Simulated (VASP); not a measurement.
# TaAl3 (I4/mmm) in VASP: relaxation of cell and atoms with PBEsol

Aim: the relaxation of cell and atoms of TaAl3 with PBEsol.

All numbers are computed with VASP 6.6.1; they aren't measurements. Logs are shortened: lines on timing, memory, paths and dates and some standing lists are left out, and cuts for length are marked.

## 1. The cell of the first run

The structure is tetragonal, space group I4/mmm (No. 139). Conventional cell: a = 3.841 Å, b = 3.841 Å, c = 8.540 Å, α = 90.00°, β = 90.00°, γ = 90.00°. Ta (site symmetry 4/mmm) has 12 Al at 2.72 to 2.87 Å within 3.6 Å. Al (site symmetry 4/mmm) has 4 Ta at 2.72 Å and 8 Al at 2.87 Å within 3.6 Å. Al (site symmetry -4m2) has 8 Al at 2.72 to 2.87 Å and 4 Ta at 2.87 Å within 3.6 Å.

## 2. Relaxation of cell and atoms, PBEsol

INCAR reads:

```
PREC = Accurate ; ENCUT = 600
EDIFF = 1E-6 ; ISMEAR = 0
SIGMA = 0.1 ; LREAL = False
LASPH = True ; NELM = 60
ALGO = Fast ; ISIF = 3
LWAVE = False ; LCHARG = False
GGA = PS ; IBRION = 2
NSW = 100 ; EDIFFG = -0.005
```

KPOINTS reads:

```
regular mesh
0
Gamma
  16 16 16
```

POSCAR reads:

```
TaAl3
1.0
   -1.9206000000      1.9206000000      4.2701000000
    1.9206000000     -1.9206000000      4.2701000000
    1.9206000000      1.9206000000     -4.2701000000
Ta Al
1 3
Direct
    0.5000000000      0.5000000000      0.0000000000
    0.0000000000      0.0000000000      0.0000000000
    0.7500000000      0.2500000000      0.5000000000
    0.2500000000      0.7500000000      0.5000000000
```

Potentials or basis: VASP PAW PBE potentials, release 64 (Ta_pv, Al).

Launch:

```sh
cat potpaw_PBE.64/Ta_pv/POTCAR potpaw_PBE.64/Al/POTCAR > POTCAR
mpirun -np 1 vasp_std > vasp.out
```

OUTCAR:

```text
PREC = Accurate
   ENCUT = 600
   EDIFF = 1E-6
   ISMEAR = 0
   LREAL = False
   LASPH = True
   NELM = 60
   ISIF = 3
   GGA = PS
   IBRION = 2
   NSW = 100
   EDIFFG = -0.005

 ion  position               nearest neighbor table
   1  0.500  0.500  0.000-   2 2.72   2 2.72   2 2.72   2 2.72   4 2.87   3 2.87   4 2.87   3 2.87
                             4 2.87   4 2.87   3 2.87   3 2.87
   2  0.000  0.000  0.000-   1 2.72   1 2.72   1 2.72   1 2.72   4 2.87   3 2.87   4 2.87   4 2.87
                             3 2.87   3 2.87   4 2.87   3 2.87
   3  0.750  0.250  0.500-   4 2.72   4 2.72   4 2.72   4 2.72   2 2.87   1 2.87   2 2.87   2 2.87
                             1 2.87   1 2.87   2 2.87   1 2.87
   4  0.250  0.750  0.500-   3 2.72   3 2.72   3 2.72   3 2.72   2 2.87   1 2.87   2 2.87   1 2.87
                             2 2.87   2 2.87   1 2.87   1 2.87

  LATTYP: Found a body centered tetragonal cell.
 ALAT       =     3.8412000000
 C/A-ratio  =     2.2233156305

  Lattice vectors:

 A1 = (  -1.9206000000,   1.9206000000,   4.2701000000)
 A2 = (   1.9206000000,  -1.9206000000,   4.2701000000)
 A3 = (   1.9206000000,   1.9206000000,  -4.2701000000)

Analysis of symmetry for initial positions (statically):
=====================================================================
 Subroutine PRICEL returns:
 Original cell was already a primitive cell.

 Routine SETGRP: Setting up the symmetry group for a
 body centered tetragonal supercell.

 Subroutine GETGRP returns: Found 16 space group operations
 (whereof 16 operations were pure point group operations)
 out of a pool of 16 trial point group operations.

The static configuration has the point symmetry D_4h.

Analysis of symmetry for dynamics (positions and initial velocities):
=====================================================================
 Subroutine PRICEL returns:
 Original cell was already a primitive cell.

 Routine SETGRP: Setting up the symmetry group for a
 body centered tetragonal supercell.

 Subroutine GETGRP returns: Found 16 space group operations
 (whereof 16 operations were pure point group operations)
 out of a pool of 16 trial point group operations.

The dynamic configuration has the point symmetry D_4h.

 Subroutine INISYM returns: Found 16 space group operations
 (whereof 16 operations are pure point group operations),
 and found     1 'primitive' translations

----------------------------------------------------------------------------------------

                                     Primitive cell

  volume of cell :      63.0045

  direct lattice vectors                    reciprocal lattice vectors
    -1.920600000  1.920600000  4.270100000     0.000000000  0.260335312  0.117093277
     1.920600000 -1.920600000  4.270100000     0.260335312  0.000000000  0.117093277
     1.920600000  1.920600000 -4.270100000     0.260335312  0.260335312  0.000000000

  length of vectors
     5.060747250  5.060747250  5.060747250     0.285456319  0.285456319  0.368169729

  position of ions in fractional coordinates (direct lattice)
     0.500000000  0.500000000  0.000000000
     0.000000000  0.000000000  0.000000000
     0.750000000  0.250000000  0.500000000
     0.250000000  0.750000000  0.500000000

  ion indices of the primitive-cell ions
   primitive index   ion index
                 1           1
                 2           2
                 3           3
                 4           4

----------------------------------------------------------------------------------------

 KPOINTS: regular mesh

Automatic generation of k-mesh.
 Grid dimensions read from file:
 generate k-points for:   16   16   16

 Generating k-lattice:

  Cartesian coordinates                     Fractional coordinates (reciprocal lattice)
     0.000000000  0.016270957  0.007318330     0.062500000  0.000000000  0.000000000
     0.016270957  0.000000000  0.007318330     0.000000000  0.062500000  0.000000000
     0.016270957  0.016270957  0.000000000     0.000000000  0.000000000  0.062500000

  Length of vectors
     0.017841020  0.017841020  0.023010608

  Shift w.r.t. Gamma in fractional coordinates (k-lattice)
     0.000000000  0.000000000  0.000000000

 Subroutine IBZKPT returns following result:
 ===========================================

 Found    349 irreducible k-points:

 Following reciprocal coordinates:
            Coordinates               Weight
  0.000000  0.000000  0.000000      1.000000
  0.062500  0.000000  0.000000      8.000000
  0.125000  0.000000  0.000000      8.000000
  0.187500 -0.000000  0.000000      8.000000
  0.250000  0.000000  0.000000      8.000000
  0.312500  0.000000  0.000000      8.000000
[... 16 lines left out ...]
 -0.125000  0.062500  0.000000     16.000000
 -0.062500  0.062500  0.000000      4.000000
 [... further k-points ...]
   k-points           NKPTS =    349   k-points in BZ     NKDIM =    349   number of bands    NBANDS=     14
   number of dos      NEDOS =    301   number of ions     NIONS =      4
   total plane-waves  NPLWV =  64000
   dimension x,y,z NGX =    40 NGY =   40 NGZ =   40
   dimension x,y,z NGXF=    80 NGYF=   80 NGZF=   80
   ions per type =               1   3
   NGX,Y,Z   is equivalent  to a cutoff of  13.14, 13.14, 13.14 a.u.
   NGXF,Y,Z  is equivalent  to a cutoff of  26.28, 26.28, 26.28 a.u.
 SYSTEM =  unknown system
   PREC   = accura    normal or accurate (medium, high low for compatibility)
   ISTART =      0    job   : 0-new  1-cont  2-samecut
   ICHARG =      2    charge: 1-file 2-atom 10-const
   ISPIN  =      1    spin polarized calculation?
   LNONCOLLINEAR =      F non collinear calculations
   LSORBIT =      F    spin-orbit coupling
   LASPH  =      T    aspherical Exc in radial PAW
   ENCUT  =  600.0 eV  44.10 Ry    6.64 a.u.  10.11 10.11 10.11*2*pi/ulx,y,z
   NELM   =     60;   NELMIN=  2; NELMDL= -5     # of ELM steps
   EDIFF  = 0.1E-05   stopping-criterion for ELM
   LREAL  =      F    real-space projection
   EDIFFG = -.5E-02   stopping-criterion for IOM
   NSW    =    100    number of steps for IOM
   IBRION =      2    ionic relax: 0-MD 1-quasi-New 2-CG
   NFREE  =      1    steps in history (QN), initial steepest desc. (CG)
   ISIF   =      3    stress and relaxation
   ISYM   =      2    0-nonsym 1-usesym 2-fastsym
   POTIM  = 0.5000    time-step for ionic-motion
   TEBEG  =    0.0;   TEEND  =   0.0 temperature during run
   PSTRESS=    0.0 pullay stress
   NELECT =      20.0000    total number of electrons
   NUPDOWN=      -1.0000    fix difference up-down
   EMIN   =  10.00;   EMAX   =-10.00  energy-range for DOS
   EFERMI =   0.00;   METHOD = LEGACY
   ISMEAR =     0;   SIGMA  =   0.10  broadening in eV -4-tet -1-fermi 0-gaus
   EFERMI_NEDOS =   21; number of points for ismear=-14 and -15
   IALGO  =     68    algorithm
   IMIX   =      4    mixing-type and parameters
     AMIX     =   0.40;   BMIX     =  1.00
     AMIX_MAG =   1.60;   BMIX_MAG =  1.00
  volume/ion in A,a.u.               =      15.75       106.29
  Fermi-wavevector in a.u.,A,eV,Ry     =   1.116763  2.110375 16.968625  1.247159
  Thomas-Fermi vector in A             =   2.253379
   LORBIT       =      0    0 simple, 1 ext, 2 COOP (PROOUT), +10 PAW based schemes
   GGA     = PS    functional components
   LHFCALC =     F    Hartree Fock is set to
   AEXX    =    0.0000 exact exchange contribution
   IVDW    =     0    specifies the selected vdW correction
   LEPSILON=     F    determine dielectric tensor
   LRPA    =     F    only Hartree local field effects (RPA)
 conjugate gradient relaxation of ions
 non-spin polarized calculation
 RMM-DIIS sequential band-by-band and
 Gauss-broadening in eV      SIGMA  =   0.10
  energy-cutoff  :      600.00
  volume of cell :       63.00
 maximum number of plane-waves:      2122
   NGX = 21   NGY = 21   NGZ = 21

--------------------------------------- Ionic step        1  -------------------------------------------

 number of electron      20.0000000 magnetization

 Free energy of the ion-electron system (eV)
  ---------------------------------------------------
  ext. energy  EPLUGINS =         0.00000000
  ---------------------------------------------------
  free energy    TOTEN  =       -26.09670517 eV

  energy without entropy =      -26.09315325  energy(sigma->0) =      -26.09492921

------------------------ aborting loop because EDIFF is reached ----------------------------------------

  FORCE on cell =-STRESS in cart. coord.  units (eV):
  Direction    XX          YY          ZZ          XY          YZ          ZX
  --------------------------------------------------------------------------------------
  -------------------------------------------------------------------------------------
  Total       -0.4764135     -0.4764135     -0.6009188      0.0000000     -0.0000000     -0.0000000
  in kB      -12.1149826    -12.1149826    -15.2810967      0.0000000     -0.0000000     -0.0000000
  external PRESSURE =     -13.1703539 kB  Pullay stress =       0.0000000 kB
[... 137 lines left out ...]
  energy  without entropy=      -26.0958337854  energy(sigma->0) =      -26.09756831

--------------------------------------- Ionic step        5  -------------------------------------------

 number of electron      20.0000000 magnetization

 Free energy of the ion-electron system (eV)
  ---------------------------------------------------
  ext. energy  EPLUGINS =         0.00000000
  ---------------------------------------------------
  free energy    TOTEN  =       -26.09931973 eV

  energy without entropy =      -26.09585882  energy(sigma->0) =      -26.09758927

 E-fermi :   8.0804     XC(G=0): -11.2445

 val. band max:        8.0734472830   @ k =  -0.4375   0.4375   0.3750
 cond. band min:       8.0914385484   @ k =  -0.3750   0.3750   0.3750
 fundamental gap:      0.0179912654
 Fermi energy:         8.0803776752

 k-point     1 :       0.0000    0.0000    0.0000
  band No.  band energies     occupation
      1     -26.1399      2.00000
      2     -26.1399      2.00000
      3     -25.9472      2.00000
      4      -2.9039      2.00000
      5       4.0502      2.00000
      6       5.0778      2.00000
      7       5.1752      2.00000
      8       5.8244      2.00000
      9       5.8244      2.00000
     10       8.2337      0.03017
     11       9.3972      0.00000
     12       9.3972      0.00000
     13       9.8663      0.00000
     14      10.0483      0.00000
[... 375 lines left out ...]
 k-point    24 :      -0.0625    0.0625    0.0000
  band No.  band energies     occupation
      1     -26.1418      2.00000
      2     -26.1415      2.00000
      3     -25.9469      2.00000
      4      -2.8139      2.00000
      5       4.1328      2.00000
      6       4.8557      2.00000
      7       5.1474      2.00000
      8       5.5752      2.00000
      9       6.0623      2.00000
     10       7.7133      2.00000
     11       9.5093      0.00000
     12       9.5646      0.00000
     13       9.9623      0.00000
     14      10.2184      0.00000

 [... further k-points ...]
[... 5 lines left out ...]
  --------------------------------------------------------------------------------------
  -------------------------------------------------------------------------------------
  Total       -0.0064655     -0.0064655     -0.0113652      0.0000000      0.0000000      0.0000000
  in kB       -0.1659972     -0.1659972     -0.2917927      0.0000000      0.0000000      0.0000000
  external PRESSURE =      -0.2079291 kB  Pullay stress =       0.0000000 kB
[... 19 lines left out ...]
  FREE ENERGIE OF THE ION-ELECTRON SYSTEM (eV)
  ---------------------------------------------------
  free  energy   TOTEN  =       -26.0993197274 eV

  energy  without entropy=      -26.0958588206  energy(sigma->0) =      -26.09758927

 reached required accuracy - stopping structural energy minimisation
```

Run time: 9.6 min. Hardware: 1 thread of Intel Xeon 6975P-C (Granite Rapids), shared host; peak memory 0.56 GiB.

Results:

```yaml
Free_energy: -26.0993 eV
Relaxed_volume: 15.60 Å³/atom
Relaxed_cell: a = 5.042 Å, b = 5.042 Å, c = 5.042 Å, α = 135.34°, β = 135.34°, γ = 65.00°
Space_group_after_relaxing_to_0.1_Å: I4/mmm (No. 139)
Energy_gained_by_relaxing: 0.7 meV/atom
Ionic_steps: 5
Pressure_after_relaxing: 0.0 GPa
Band_gap_on_the_k_mesh: zero (bands 10 and 11 overlap by 0.50 eV)
```

The path:
| step | energy change (eV) | largest force (eV/Å) | pressure (GPa) | volume (Å³) |
| --- | --- | --- | --- | --- |
| 1 | 0.0000 | 0.0000 | -1.32 | 63.00 |
| 2 | -0.0004 | 0.0000 | 1.28 | 61.83 |
| 3 | -0.0026 | 0.0000 | 0.02 | 62.39 |
| 4 | -0.0026 | 0.0000 | -0.01 | 62.40 |
| 5 | -0.0026 | 0.0000 | -0.02 | 62.40 |

Final structure:
```xyz
4
Lattice="-1.9155 1.9155 4.2522 1.9155 -1.9155 4.2522 1.9155 1.9155 -4.2522" Properties=species:S:1:pos:R:3 pbc="T T T"
Ta    0.0000    0.0000    4.2522
Al    0.0000    0.0000    0.0000
Al    0.0000    1.9154    2.1261
Al    1.9154    0.0000    2.1261
```

Caveat: the PAW data sets were made with another functional, which shifts forces and pressure a little; spin-orbit coupling is left out, which moves the levels of the heavy elements.
